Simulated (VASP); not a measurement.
# In2W (C2/m) in VASP: single point with PBE

Aim: the single point of In2W with PBE.

All numbers are computed with VASP 6.6.1; they aren't measurements. Logs are shortened: lines on timing, memory, paths and dates and some standing lists are left out, and cuts for length are marked.

### 1 The cell of the first run

It takes space group C2/m (No. 12, monoclinic). The conventional cell has a = 7.471 Å, b = 4.221 Å, c = 5.228 Å, α = 90.00°, β = 92.45°, γ = 90.00°. Within 3.8 Å of In (site symmetry m) lie 3 W at 2.78 to 2.93 Å and 6 In at 3.43 to 3.77 Å. W (site symmetry 2/m) has 6 In at 2.78 to 2.93 Å within 3.7 Å.

### 2 Single point, PBE (Pt replaced by W, lengths x 1.037, strained)

Input file INCAR:

```
SYSTEM = In2W
ALGO = Normal
EDIFF = 1E-6
ENCUT = 520
GGA = PE
ISIF = 2
ISMEAR = 0
LASPH = .TRUE.
LCHARG = .FALSE.
LREAL = .FALSE.
LWAVE = .FALSE.
NBANDS = 27
NELM = 100
PREC = Accurate
SIGMA = 0.1
```

Input file KPOINTS:

```
k-points
0
G
  12 12 8
  0 0 0
```

Input file POSCAR:

```
In2W
1.0
    3.7349490947     -2.1104632134     -0.0741178976
    3.7349490947      2.1104632134     -0.0741178976
   -0.1199903715      0.0000000000      5.2268305410
In W
2 1
Direct
    0.6637584350      0.6637584350      0.7669571607
    0.3362415650      0.3362415650      0.2330428393
    0.0000000000      0.0000000000      0.5000000000
```

Potentials or basis: VASP PAW PBE potentials, release 64 (In_d, W_sv).

Launch:

```
$ cat potpaw_PBE.64/In_d/POTCAR potpaw_PBE.64/W_sv/POTCAR > POTCAR
$ mpirun -np 1 vasp_std > vasp.out
```

OUTCAR:

```text
SYSTEM = In2W
   EDIFF = 1E-6
   ENCUT = 520
   GGA = PE
   ISIF = 2
   ISMEAR = 0
   LASPH = .TRUE.
   LREAL = .FALSE.
   NELM = 100
   PREC = Accurate

 ion  position               nearest neighbor table
   1  0.664  0.664  0.767-   3 2.78   3 2.78   3 2.93   2 3.43   2 3.43   2 3.53   2 3.63   2 3.77
                             2 3.77
   2  0.336  0.336  0.233-   3 2.78   3 2.78   3 2.93   1 3.43   1 3.43   1 3.53   1 3.63   1 3.77
                             1 3.77
   3  0.000  0.000  0.500-   1 2.78   1 2.78   2 2.78   2 2.78   1 2.93   2 2.93

  LATTYP: Found a base centered monoclinic cell.
 ALAT       =     7.4713688713
 B/A-ratio  =     0.5649468658
 C/A-ratio  =     0.6997656971
 COS(beta)  =    -0.0427813449

  Lattice vectors:

 A1 = (   3.7349490947,  -2.1104632134,  -0.0741178976)
 A2 = (   3.7349490947,   2.1104632134,  -0.0741178976)
 A3 = (  -0.1199903715,   0.0000000000,   5.2268305410)

Analysis of symmetry for initial positions (statically):
=====================================================================
 Subroutine PRICEL returns:
 Original cell was already a primitive cell.

 Routine SETGRP: Setting up the symmetry group for a
 base centered monoclinic supercell.

 Subroutine GETGRP returns: Found  4 space group operations
 (whereof  4 operations were pure point group operations)
 out of a pool of  4 trial point group operations.

The static configuration has the point symmetry C_2h.

Analysis of symmetry for dynamics (positions and initial velocities):
=====================================================================
 Subroutine PRICEL returns:
 Original cell was already a primitive cell.

 Routine SETGRP: Setting up the symmetry group for a
 base centered monoclinic supercell.

 Subroutine GETGRP returns: Found  4 space group operations
 (whereof  4 operations were pure point group operations)
 out of a pool of  4 trial point group operations.

The dynamic configuration has the point symmetry C_2h.

 Subroutine INISYM returns: Found  4 space group operations
 (whereof  4 operations are pure point group operations),
 and found     1 'primitive' translations

----------------------------------------------------------------------------------------

                                     Primitive cell

  volume of cell :      82.3632

  direct lattice vectors                    reciprocal lattice vectors
     3.734949095 -2.110463213 -0.074117898     0.133931647 -0.236914814  0.003074618
     3.734949095  2.110463213 -0.074117898     0.133931647  0.236914814  0.003074618
    -0.119990371  0.000000000  5.226830541     0.003798375  0.000000000  0.191407730

  length of vectors
     4.290616876  4.290616876  5.228207646     0.272168640  0.272168640  0.191445414

  position of ions in fractional coordinates (direct lattice)
     0.663758435  0.663758435  0.766957161
     0.336241565  0.336241565  0.233042839
     0.000000000  0.000000000  0.500000000

  ion indices of the primitive-cell ions
   primitive index   ion index
                 1           1
                 2           2
                 3           3

----------------------------------------------------------------------------------------

 KPOINTS: k-points

Automatic generation of k-mesh.
 Grid dimensions read from file:
 generate k-points for:   12   12    8

 Generating k-lattice:

  Cartesian coordinates                     Fractional coordinates (reciprocal lattice)
     0.011160971 -0.019742901  0.000256218     0.083333333  0.000000000 -0.000000000
     0.011160971  0.019742901  0.000256218     0.000000000  0.083333333 -0.000000000
     0.000474797  0.000000000  0.023925966     0.000000000  0.000000000  0.125000000

  Length of vectors
     0.022680720  0.022680720  0.023930677

  Shift w.r.t. Gamma in fractional coordinates (k-lattice)
     0.000000000  0.000000000  0.000000000

 Subroutine IBZKPT returns following result:
 ===========================================

 Found    320 irreducible k-points:

 Following reciprocal coordinates:
            Coordinates               Weight
  0.000000  0.000000  0.000000      1.000000
  0.083333  0.000000  0.000000      4.000000
  0.166667  0.000000  0.000000      4.000000
  0.250000  0.000000  0.000000      4.000000
  0.333333  0.000000  0.000000      4.000000
  0.416667 -0.000000  0.000000      4.000000
[... 16 lines left out ...]
  0.500000  0.166667  0.000000      4.000000
 -0.416667  0.166667 -0.000000      4.000000
 [... further k-points ...]
   k-points           NKPTS =    320   k-points in BZ     NKDIM =    320   number of bands    NBANDS=     27
   number of dos      NEDOS =    301   number of ions     NIONS =      3
   total plane-waves  NPLWV =  40960
   dimension x,y,z NGX =    32 NGY =   32 NGZ =   40
   dimension x,y,z NGXF=    64 NGYF=   64 NGZF=   80
   ions per type =               2   1
   NGX,Y,Z   is equivalent  to a cutoff of  12.40, 12.40, 12.72 a.u.
   NGXF,Y,Z  is equivalent  to a cutoff of  24.80, 24.80, 25.44 a.u.
 SYSTEM =  In2W
   PREC   = accura    normal or accurate (medium, high low for compatibility)
   ISTART =      0    job   : 0-new  1-cont  2-samecut
   ICHARG =      2    charge: 1-file 2-atom 10-const
   ISPIN  =      1    spin polarized calculation?
   LNONCOLLINEAR =      F non collinear calculations
   LSORBIT =      F    spin-orbit coupling
   LASPH  =      T    aspherical Exc in radial PAW
   ENCUT  =  520.0 eV  38.22 Ry    6.18 a.u.   7.98  7.98  9.72*2*pi/ulx,y,z
   NELM   =    100;   NELMIN=  2; NELMDL= -5     # of ELM steps
   EDIFF  = 0.1E-05   stopping-criterion for ELM
   LREAL  =      F    real-space projection
   EDIFFG = 0.1E-04   stopping-criterion for IOM
   NSW    =      0    number of steps for IOM
   IBRION =     -1    ionic relax: 0-MD 1-quasi-New 2-CG
   NFREE  =      0    steps in history (QN), initial steepest desc. (CG)
   ISIF   =      2    stress and relaxation
   ISYM   =      2    0-nonsym 1-usesym 2-fastsym
   POTIM  = 0.5000    time-step for ionic-motion
   TEBEG  =    0.0;   TEEND  =   0.0 temperature during run
   PSTRESS=    0.0 pullay stress
   NELECT =      40.0000    total number of electrons
   NUPDOWN=      -1.0000    fix difference up-down
   EMIN   =  10.00;   EMAX   =-10.00  energy-range for DOS
   EFERMI =   0.00;   METHOD = LEGACY
   ISMEAR =     0;   SIGMA  =   0.10  broadening in eV -4-tet -1-fermi 0-gaus
   EFERMI_NEDOS =   21; number of points for ismear=-14 and -15
   IALGO  =     38    algorithm
   IMIX   =      4    mixing-type and parameters
     AMIX     =   0.40;   BMIX     =  1.00
     AMIX_MAG =   1.60;   BMIX_MAG =  1.00
  volume/ion in A,a.u.               =      27.45       185.27
  Fermi-wavevector in a.u.,A,eV,Ry     =   1.286818  2.431734 22.529899  1.655901
  Thomas-Fermi vector in A             =   2.418870
   LORBIT       =      0    0 simple, 1 ext, 2 COOP (PROOUT), +10 PAW based schemes
   GGA     = PE    functional components
   LHFCALC =     F    Hartree Fock is set to
   AEXX    =    0.0000 exact exchange contribution
   IVDW    =     0    specifies the selected vdW correction
   LEPSILON=     F    determine dielectric tensor
   LRPA    =     F    only Hartree local field effects (RPA)
 non-spin polarized calculation
 Gauss-broadening in eV      SIGMA  =   0.10
  energy-cutoff  :      520.00
  volume of cell :       82.36
 maximum number of plane-waves:      2235
   NGX = 15   NGY = 15   NGZ = 19

 number of electron      40.0000009 magnetization

 Free energy of the ion-electron system (eV)
  ---------------------------------------------------
  ext. energy  EPLUGINS =         0.00000000
  ---------------------------------------------------
  free energy    TOTEN  =       -13.75089143 eV

  energy without entropy =      -13.72691158  energy(sigma->0) =      -13.73890150

 E-fermi :   5.8905     XC(G=0): -10.0988

 val. band max:        5.8900872807   @ k =  -0.1667  -0.4167   0.3750
 cond. band min:       5.8907672718   @ k =  -0.2500  -0.2500   0.1250
 fundamental gap:      0.0006799911
 Fermi energy:         5.8904881755

 k-point     1 :       0.0000    0.0000    0.0000
  band No.  band energies     occupation
      1     -68.0963      2.00000
      2     -32.3321      2.00000
      3     -32.3277      2.00000
      4     -32.2100      2.00000
      5      -8.3687      2.00000
      6      -8.3369      2.00000
[... 19 lines left out ...]
     26      11.7989      0.00000
     27      12.0293      0.00000

 k-point     2 :       0.0833    0.0000    0.0000
  band No.  band energies     occupation
      1     -68.0962      2.00000
      2     -32.3324      2.00000
      3     -32.3282      2.00000
      4     -32.2099      2.00000
      5      -8.3638      2.00000
      6      -8.3341      2.00000
[... 19 lines left out ...]
     26      12.2148      0.00000
     27      12.2996      0.00000

 k-point     3 :       0.1667    0.0000    0.0000
  band No.  band energies     occupation
      1     -68.0962      2.00000
      2     -32.3331      2.00000
      3     -32.3296      2.00000
      4     -32.2097      2.00000
      5      -8.3528      2.00000
      6      -8.3252      2.00000
[... 19 lines left out ...]
     26      12.5885      0.00000
     27      12.9256      0.00000

 k-point     4 :       0.2500    0.0000    0.0000
  band No.  band energies     occupation
      1     -68.0962      2.00000
      2     -32.3345      2.00000
      3     -32.3312      2.00000
      4     -32.2094      2.00000
      5      -8.3424      2.00000
      6      -8.3148      2.00000
[... 19 lines left out ...]
     26      12.6458      0.00000
     27      13.0214      0.00000
[... 516 lines left out ...]
      4     -32.2091      2.00000
      5      -8.3657      2.00000
      6      -8.2843      2.00000
[... 19 lines left out ...]
     26      11.9799      0.00000
     27      12.2228      0.00000

 k-point    23 :       0.5000    0.1667    0.0000
  band No.  band energies     occupation
      1     -68.0961      2.00000
      2     -32.3379      2.00000
      3     -32.3333      2.00000
      4     -32.2089      2.00000
      5      -8.3738      2.00000
      6      -8.2882      2.00000
[... 19 lines left out ...]
     26      11.5715      0.00000
     27      12.1107      0.00000

 k-point    24 :      -0.4167    0.1667   -0.0000
  band No.  band energies     occupation
      1     -68.0961      2.00000
      2     -32.3378      2.00000
      3     -32.3342      2.00000
      4     -32.2088      2.00000
      5      -8.3758      2.00000
      6      -8.2914      2.00000
[... 19 lines left out ...]
     26      11.3363      0.00000
     27      12.1602      0.00000

 [... further k-points ...]

------------------------ aborting loop because EDIFF is reached ----------------------------------------

  FORCE on cell =-STRESS in cart. coord.  units (eV):
  Direction    XX          YY          ZZ          XY          YZ          ZX
  --------------------------------------------------------------------------------------
  -------------------------------------------------------------------------------------
  Total       -2.8985840     -1.2203151     -1.7267167      0.0000000      0.0000000      1.0146454
  in kB      -56.3849857    -23.7382972    -33.5891230      0.0000000      0.0000000     19.7374874
  external PRESSURE =     -37.9041353 kB  Pullay stress =       0.0000000 kB

 VOLUME and BASIS-vectors are now :
 -----------------------------------------------------------------------------
  energy-cutoff  :      520.00
  volume of cell :       82.36
      direct lattice vectors                 reciprocal lattice vectors
     3.734949095 -2.110463213 -0.074117898     0.133931647 -0.236914814  0.003074618
     3.734949095  2.110463213 -0.074117898     0.133931647  0.236914814  0.003074618
    -0.119990371  0.000000000  5.226830541     0.003798375  0.000000000  0.191407730

 POSITION                                       TOTAL-FORCE (eV/Angst)
 -----------------------------------------------------------------------------------
      4.86618      0.00000      3.91036         0.452568      0.000000      0.322824
      2.48373      0.00000      1.16823        -0.452568      0.000000     -0.322824
     -0.06000      0.00000      2.61342         0.000000     -0.000000     -0.000000
 -----------------------------------------------------------------------------------
    total drift:                                0.000000      0.000000      0.000000

  FREE ENERGIE OF THE ION-ELECTRON SYSTEM (eV)
  ---------------------------------------------------
  free  energy   TOTEN  =       -13.7508914281 eV

  energy  without entropy=      -13.7269115773  energy(sigma->0) =      -13.73890150
```

It took 4.3 min on 1 thread of Intel Xeon Platinum 8488C (Sapphire Rapids), shared host; peak memory 0.69 GiB.

Results:

```yaml
Free_energy: -13.7509 eV
Pressure: -3.8 GPa
Largest_force: 0.556 eV/Å
Band_gap_on_the_k_mesh: zero (bands 20 and 21 overlap by 0.58 eV)
```

Forces in eV/Å, atoms in the order of the input:
```
In   0.453  0.000  0.323
In  -0.453  0.000 -0.323
W    0.000  0.000  0.000
```

Stress tensor (GPa, compression positive):
```
-5.64  0.00  1.97
 0.00 -2.37  0.00
 1.97  0.00 -3.36
```

Levels at points of the mesh, in eV from the Fermi level:
```
           k point  band 17  band 18  band 19  band 20  band 21  band 22  band 23  band 24
(0.00, 0.00, 0.00)    -2.57    -1.49    -1.42     0.15     0.21     1.47     4.49     4.53
(0.50, 0.00, 0.00)    -2.53    -0.95    -0.61     0.43     0.46     0.64     0.92     1.50
(0.50, 0.50, 0.00)    -2.32    -0.91    -0.69     0.43     0.48     0.78     0.98     1.38
(0.00, 0.00, 0.50)    -1.35    -1.24    -0.26     0.07     0.12     3.66     3.78     3.99
(0.50, 0.00, 0.50)    -3.47    -1.96    -1.14    -0.42     0.43     0.52     1.29     2.19
(0.50, 0.50, 0.50)    -3.41    -2.10    -1.16    -0.45     0.43     0.55     1.25     2.46
```

Caveat: the cell differs from its parent crystal (Pt replaced by W, lengths x 1.037, strained); the cell stands under tension; spin-orbit coupling is left out, which moves the levels of the heavy elements.
